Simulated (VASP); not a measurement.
# TaRu (Cmmm) in VASP: single point with r2SCAN

Aim: the single point of TaRu with r2SCAN.

All numbers are computed with VASP 6.6.1; they aren't measurements. Logs are shortened: lines on timing, memory, paths and dates and some standing lists are left out, and cuts for length are marked.

## 1. The crystal as given

It takes space group Cmmm (No. 65, orthorhombic). Conventional cell: a = 3.308 Å, b = 4.683 Å, c = 4.162 Å, α = 90.00°, β = 90.00°, γ = 90.00°. Ta (site symmetry mmm) has 4 Ru at 2.66 Å and 4 Ta at 2.87 Å as nearest neighbours. Ru (site symmetry mmm) has 4 Ta at 2.66 Å and 4 Ru at 2.87 Å as nearest neighbours.

The cell comes from a database or a generator and needn't be the stable form of this composition.

## 2. Single point, r2SCAN

POSCAR

```
TaRu
1.0
    1.6541220000     -2.3416130000      0.0000000000
    1.6541220000      2.3416130000      0.0000000000
    0.0000000000      0.0000000000      4.1624230000
Ta Ru
1 1
Direct
    0.5000000000      0.5000000000      0.5000000000
    0.0000000000      0.0000000000      0.0000000000
```

INCAR.step1

```
SYSTEM = TaRu
PREC     = Accurate       ! precision mode
ENCUT    = 520            ! plane-wave cutoff, eV
ISMEAR   = 0              ! smearing method
SIGMA    = 0.15           ! smearing width, eV
LREAL    = .False.        ! projectors in reciprocal space
LASPH    = .True.         ! aspherical terms in the spheres
NELM     = 100            ! most SCF steps
NBANDS   = 20             ! bands
GGA      = PE             ! functional
ALGO     = Normal         ! electronic algorithm
EDIFF    = 1E-4           ! SCF threshold, eV
LWAVE    = .True.         ! write WAVECAR
LCHARG   = .False.        ! write CHGCAR
```

INCAR.step2

```
SYSTEM = TaRu
PREC     = Accurate       ! precision mode
ENCUT    = 520            ! plane-wave cutoff, eV
EDIFF    = 1E-7           ! SCF threshold, eV
ISMEAR   = 0              ! smearing method
SIGMA    = 0.15           ! smearing width, eV
LREAL    = .False.        ! projectors in reciprocal space
LASPH    = .True.         ! aspherical terms in the spheres
NELM     = 100            ! most SCF steps
ALGO     = Normal         ! electronic algorithm
ISIF     = 2              ! what is computed and relaxed
LWAVE    = .False.        ! write WAVECAR
LCHARG   = .False.        ! write CHGCAR
METAGGA  = R2SCAN         ! meta-GGA
LMIXTAU  = .True.       
NBANDS   = 20             ! bands
ISTART   = 1
```

KPOINTS

```
Automatic mesh
0
Gamma
  18 18 12
  0 0 0
```

Potentials or basis: VASP PAW PBE potentials, release 64 (Ta_pv, Ru_pv).

Run with:

```sh
$ cat potpaw_PBE.64/Ta_pv/POTCAR potpaw_PBE.64/Ru_pv/POTCAR > POTCAR
$ cp INCAR.step1 INCAR
$ mpirun -np 1 vasp_std > vasp.out
$ cp INCAR.step2 INCAR
$ mpirun -np 1 vasp_std > vasp.out
```

OUTCAR:

```text
SYSTEM = TaRu
   PREC = Accurate
   ENCUT = 520
   EDIFF = 1E-7
   ISMEAR = 0
   LREAL = .False.
   LASPH = .True.
   NELM = 100
   ISIF = 2
   METAGGA = R2SCAN
   ISTART = 1

 ion  position               nearest neighbor table
   1  0.500  0.500  0.500-   2 2.66   2 2.66   2 2.66   2 2.66   2 3.13   2 3.13   2 3.13   2 3.13

   2  0.000  0.000  0.000-   1 2.66   1 2.66   1 2.66   1 2.66   1 3.13   1 3.13   1 3.13   1 3.13

  LATTYP: Found a base centered orthorhombic cell.
 ALAT       =     3.3082440000
 B/A-ratio  =     1.4156229105
 C/A-ratio  =     1.2581970979

  Lattice vectors:

 A1 = (   1.6541220000,  -2.3416130000,   0.0000000000)
 A2 = (   1.6541220000,   2.3416130000,   0.0000000000)
 A3 = (   0.0000000000,   0.0000000000,   4.1624230000)

Analysis of symmetry for initial positions (statically):
=====================================================================
 Subroutine PRICEL returns:
 Original cell was already a primitive cell.

 Routine SETGRP: Setting up the symmetry group for a
 base centered orthorhombic supercell.

 Subroutine GETGRP returns: Found  8 space group operations
 (whereof  8 operations were pure point group operations)
 out of a pool of  8 trial point group operations.

The static configuration has the point symmetry D_2h.

Analysis of symmetry for dynamics (positions and initial velocities):
=====================================================================
 Subroutine PRICEL returns:
 Original cell was already a primitive cell.

 Routine SETGRP: Setting up the symmetry group for a
 base centered orthorhombic supercell.

 Subroutine GETGRP returns: Found  8 space group operations
 (whereof  8 operations were pure point group operations)
 out of a pool of  8 trial point group operations.

The dynamic configuration has the point symmetry D_2h.

 Subroutine INISYM returns: Found  8 space group operations
 (whereof  8 operations are pure point group operations),
 and found     1 'primitive' translations

----------------------------------------------------------------------------------------

                                     Primitive cell

  volume of cell :      32.2447

  direct lattice vectors                    reciprocal lattice vectors
     1.654122000 -2.341613000  0.000000000     0.302275165 -0.213528025  0.000000000
     1.654122000  2.341613000  0.000000000     0.302275165  0.213528025  0.000000000
     0.000000000  0.000000000  4.162423000     0.000000000  0.000000000  0.240244684

  length of vectors
     2.866927106  2.866927106  4.162423000     0.370087142  0.370087142  0.240244684

  position of ions in fractional coordinates (direct lattice)
     0.500000000  0.500000000  0.500000000
     0.000000000  0.000000000  0.000000000

  ion indices of the primitive-cell ions
   primitive index   ion index
                 1           1
                 2           2

----------------------------------------------------------------------------------------

 KPOINTS: Automatic mesh

Automatic generation of k-mesh.
 Grid dimensions read from file:
 generate k-points for:   18   18   12

 Generating k-lattice:

  Cartesian coordinates                     Fractional coordinates (reciprocal lattice)
     0.016793065 -0.011862668  0.000000000     0.055555556  0.000000000  0.000000000
     0.016793065  0.011862668  0.000000000     0.000000000  0.055555556  0.000000000
     0.000000000  0.000000000  0.020020390     0.000000000  0.000000000  0.083333333

  Length of vectors
     0.020560397  0.020560397  0.020020390

  Shift w.r.t. Gamma in fractional coordinates (k-lattice)
     0.000000000  0.000000000  0.000000000

 Subroutine IBZKPT returns following result:
 ===========================================

 Found    637 irreducible k-points:

 Following reciprocal coordinates:
            Coordinates               Weight
  0.000000  0.000000  0.000000      1.000000
  0.055556 -0.000000  0.000000      4.000000
  0.111111 -0.000000  0.000000      4.000000
  0.166667 -0.000000  0.000000      4.000000
  0.222222  0.000000  0.000000      4.000000
  0.277778 -0.000000  0.000000      4.000000
[... 16 lines left out ...]
 -0.277778  0.055556  0.000000      4.000000
 -0.222222  0.055556  0.000000      4.000000
 [... further k-points ...]
   k-points           NKPTS =    637   k-points in BZ     NKDIM =    637   number of bands    NBANDS=     20
   number of dos      NEDOS =    301   number of ions     NIONS =      2
   total plane-waves  NPLWV =  18432
   dimension x,y,z NGX =    24 NGY =   24 NGZ =   32
   dimension x,y,z NGXF=    48 NGYF=   48 NGZF=   64
   ions per type =               1   1
   NGX,Y,Z   is equivalent  to a cutoff of  13.92, 13.92, 12.78 a.u.
   NGXF,Y,Z  is equivalent  to a cutoff of  27.83, 27.83, 25.56 a.u.
 SYSTEM =  TaRu
   PREC   = accura    normal or accurate (medium, high low for compatibility)
   ISTART =      1    job   : 0-new  1-cont  2-samecut
   ICHARG =      0    charge: 1-file 2-atom 10-const
   ISPIN  =      1    spin polarized calculation?
   LNONCOLLINEAR =      F non collinear calculations
   LSORBIT =      F    spin-orbit coupling
   LASPH  =      T    aspherical Exc in radial PAW
   ENCUT  =  520.0 eV  38.22 Ry    6.18 a.u.   5.33  5.33  7.74*2*pi/ulx,y,z
   NELM   =    100;   NELMIN=  2; NELMDL=  0     # of ELM steps
   EDIFF  = 0.1E-06   stopping-criterion for ELM
   LREAL  =      F    real-space projection
   EDIFFG = 0.1E-05   stopping-criterion for IOM
   NSW    =      0    number of steps for IOM
   IBRION =     -1    ionic relax: 0-MD 1-quasi-New 2-CG
   NFREE  =      0    steps in history (QN), initial steepest desc. (CG)
   ISIF   =      2    stress and relaxation
   ISYM   =      2    0-nonsym 1-usesym 2-fastsym
   POTIM  = 0.5000    time-step for ionic-motion
   TEBEG  =    0.0;   TEEND  =   0.0 temperature during run
   PSTRESS=    0.0 pullay stress
   NELECT =      25.0000    total number of electrons
   NUPDOWN=      -1.0000    fix difference up-down
   EMIN   =  10.00;   EMAX   =-10.00  energy-range for DOS
   EFERMI =   0.00;   METHOD = LEGACY
   ISMEAR =     0;   SIGMA  =   0.15  broadening in eV -4-tet -1-fermi 0-gaus
   EFERMI_NEDOS =   21; number of points for ismear=-14 and -15
   IALGO  =     38    algorithm
   IMIX   =      4    mixing-type and parameters
     AMIX     =   0.40;   BMIX     =  1.00
     AMIX_MAG =   1.60;   BMIX_MAG =  1.00
  volume/ion in A,a.u.               =      16.12       108.80
  Fermi-wavevector in a.u.,A,eV,Ry     =   1.503956  2.842065 30.774807  2.261884
  Thomas-Fermi vector in A             =   2.614999
   LORBIT       =      0    0 simple, 1 ext, 2 COOP (PROOUT), +10 PAW based schemes
   METAGGA = R2SCAN    functional components
   LHFCALC =     F    Hartree Fock is set to
   AEXX    =    0.0000 exact exchange contribution
   IVDW    =     0    specifies the selected vdW correction
   LEPSILON=     F    determine dielectric tensor
   LRPA    =     F    only Hartree local field effects (RPA)
 non-spin polarized calculation
 Gauss-broadening in eV      SIGMA  =   0.15
  energy-cutoff  :      520.00
  volume of cell :       32.24
 maximum number of plane-waves:       887
 NGX is ok and might be reduce to    24
   NGX = 11   NGY = 11   NGZ = 15

 number of electron      24.9999997 magnetization

 Free energy of the ion-electron system (eV)
  ---------------------------------------------------
  ext. energy  EPLUGINS =         0.00000000
  ---------------------------------------------------
  free energy    TOTEN  =       -74.31676490 eV

  energy without entropy =      -74.29260331  energy(sigma->0) =      -74.30468411

 E-fermi :   8.6178     XC(G=0): -14.3402

 val. band max:        8.6153015797   @ k =   0.3333   0.1111   0.0000
 cond. band min:       8.6194967850   @ k =   0.3889   0.2778   0.0833
 fundamental gap:      0.0041952053
 Fermi energy:         8.6178014263

 k-point     1 :       0.0000    0.0000    0.0000
  band No.  band energies     occupation
      1     -35.5951      2.00000
      2     -35.3536      2.00000
      3     -35.1769      2.00000
      4     -27.1568      2.00000
      5     -26.7127      2.00000
      6     -26.5679      2.00000
[... 12 lines left out ...]
     19      17.5418      0.00000
     20      19.6726      0.00000

 k-point     2 :       0.0556   -0.0000    0.0000
  band No.  band energies     occupation
      1     -35.5930      2.00000
      2     -35.3583      2.00000
      3     -35.1827      2.00000
      4     -27.1559      2.00000
      5     -26.7281      2.00000
      6     -26.5824      2.00000
[... 12 lines left out ...]
     19      17.5417      0.00000
     20      19.6730      0.00000

 k-point     3 :       0.1111   -0.0000    0.0000
  band No.  band energies     occupation
      1     -35.5870      2.00000
      2     -35.3734      2.00000
      3     -35.1976      2.00000
      4     -27.1534      2.00000
      5     -26.7849      2.00000
      6     -26.6109      2.00000
[... 12 lines left out ...]
     19      17.5417      0.00000
     20      19.6709      0.00000

 k-point     4 :       0.1667   -0.0000    0.0000
  band No.  band energies     occupation
      1     -35.5777      2.00000
      2     -35.4009      2.00000
      3     -35.2159      2.00000
      4     -27.1496      2.00000
      5     -26.8918      2.00000
      6     -26.6329      2.00000
[... 12 lines left out ...]
     19      17.5416      0.00000
     20      19.6645      0.00000

 k-point     5 :       0.2222    0.0000    0.0000
  band No.  band energies     occupation
      1     -35.5664      2.00000
      2     -35.4407      2.00000
      3     -35.2321      2.00000
      4     -27.1448      2.00000
      5     -27.0323      2.00000
      6     -26.6474      2.00000
[... 12 lines left out ...]
     19      17.5968      0.00000
     20      19.2749      0.00000
[... 353 lines left out ...]
      6     -26.6854      2.00000
[... 12 lines left out ...]
     19      17.5428      0.00000
     20      19.6740      0.00000

 k-point    22 :      -0.3333    0.0556    0.0000
  band No.  band energies     occupation
      1     -35.5462      2.00000
      2     -35.5269      2.00000
      3     -35.2592      2.00000
      4     -27.3011      2.00000
      5     -27.1256      2.00000
      6     -26.6765      2.00000
[... 12 lines left out ...]
     19      17.9642      0.00000
     20      19.6392      0.00000

 k-point    23 :      -0.2778    0.0556    0.0000
  band No.  band energies     occupation
      1     -35.5579      2.00000
      2     -35.4784      2.00000
      3     -35.2519      2.00000
      4     -27.1579      2.00000
      5     -27.1299      2.00000
      6     -26.6681      2.00000
[... 12 lines left out ...]
     19      18.3744      0.00000
     20      18.8776      0.00000

 k-point    24 :      -0.2222    0.0556    0.0000
  band No.  band energies     occupation
      1     -35.5697      2.00000
      2     -35.4311      2.00000
      3     -35.2407      2.00000
      4     -27.1354      2.00000
      5     -27.0058      2.00000
      6     -26.6604      2.00000
[... 12 lines left out ...]
     19      17.5417      0.00000
     20      19.6505      0.00000

 [... further k-points ...]
[... 5 lines left out ...]
  --------------------------------------------------------------------------------------
  -------------------------------------------------------------------------------------
  Total       -0.6636799     -0.8500055     -1.0150465      0.0000000      0.0000000      0.0000000
  in kB      -32.9769420    -42.2350906    -50.4356512      0.0000000      0.0000000      0.0000000
  external PRESSURE =     -41.8825613 kB  Pullay stress =       0.0000000 kB

 VOLUME and BASIS-vectors are now :
 -----------------------------------------------------------------------------
  energy-cutoff  :      520.00
  volume of cell :       32.24
      direct lattice vectors                 reciprocal lattice vectors
     1.654122000 -2.341613000  0.000000000     0.302275165 -0.213528025  0.000000000
     1.654122000  2.341613000  0.000000000     0.302275165  0.213528025  0.000000000
     0.000000000  0.000000000  4.162423000     0.000000000  0.000000000  0.240244684

 POSITION                                       TOTAL-FORCE (eV/Angst)
 -----------------------------------------------------------------------------------
      1.65412      0.00000      2.08121        -0.000000      0.000000      0.000000
      0.00000      0.00000      0.00000         0.000000      0.000000      0.000000
 -----------------------------------------------------------------------------------
    total drift:                                0.000000     -0.000000      0.000000

  FREE ENERGIE OF THE ION-ELECTRON SYSTEM (eV)
  ---------------------------------------------------
  free  energy   TOTEN  =       -74.3167648986 eV

  energy  without entropy=      -74.2926033116  energy(sigma->0) =      -74.30468411
```

It took 25 min on 1 thread of AMD EPYC 7R13 (Zen 3), shared host; peak memory 0.46 GiB.

Results:

```yaml
Free_energy: -74.3168 eV
Pressure: -4.2 GPa
Band_gap_on_the_k_mesh: none (metal or under the smearing width)
```

Levels at points of the mesh, in eV from the Fermi level:
```csv
k point,band 11,band 12,band 13,band 14,band 15,band 16
"(0.00, 0.00, 0.00)",-1.70,-0.34,-0.29,1.06,2.44,3.79
"(0.50, 0.00, 0.00)",-1.97,-1.55,-0.83,0.00,3.03,3.58
"(0.50, 0.50, 0.00)",0.39,1.17,1.99,3.26,4.25,5.36
"(0.00, 0.00, 0.50)",-1.38,-1.19,-0.78,-0.52,0.17,2.43
"(0.50, 0.00, 0.50)",-0.28,0.63,0.83,1.06,2.45,3.94
"(0.50, 0.50, 0.50)",-2.29,-1.18,0.12,1.22,1.96,6.62
```

Caveat: the PAW data sets were made with another functional, which shifts forces and pressure a little.
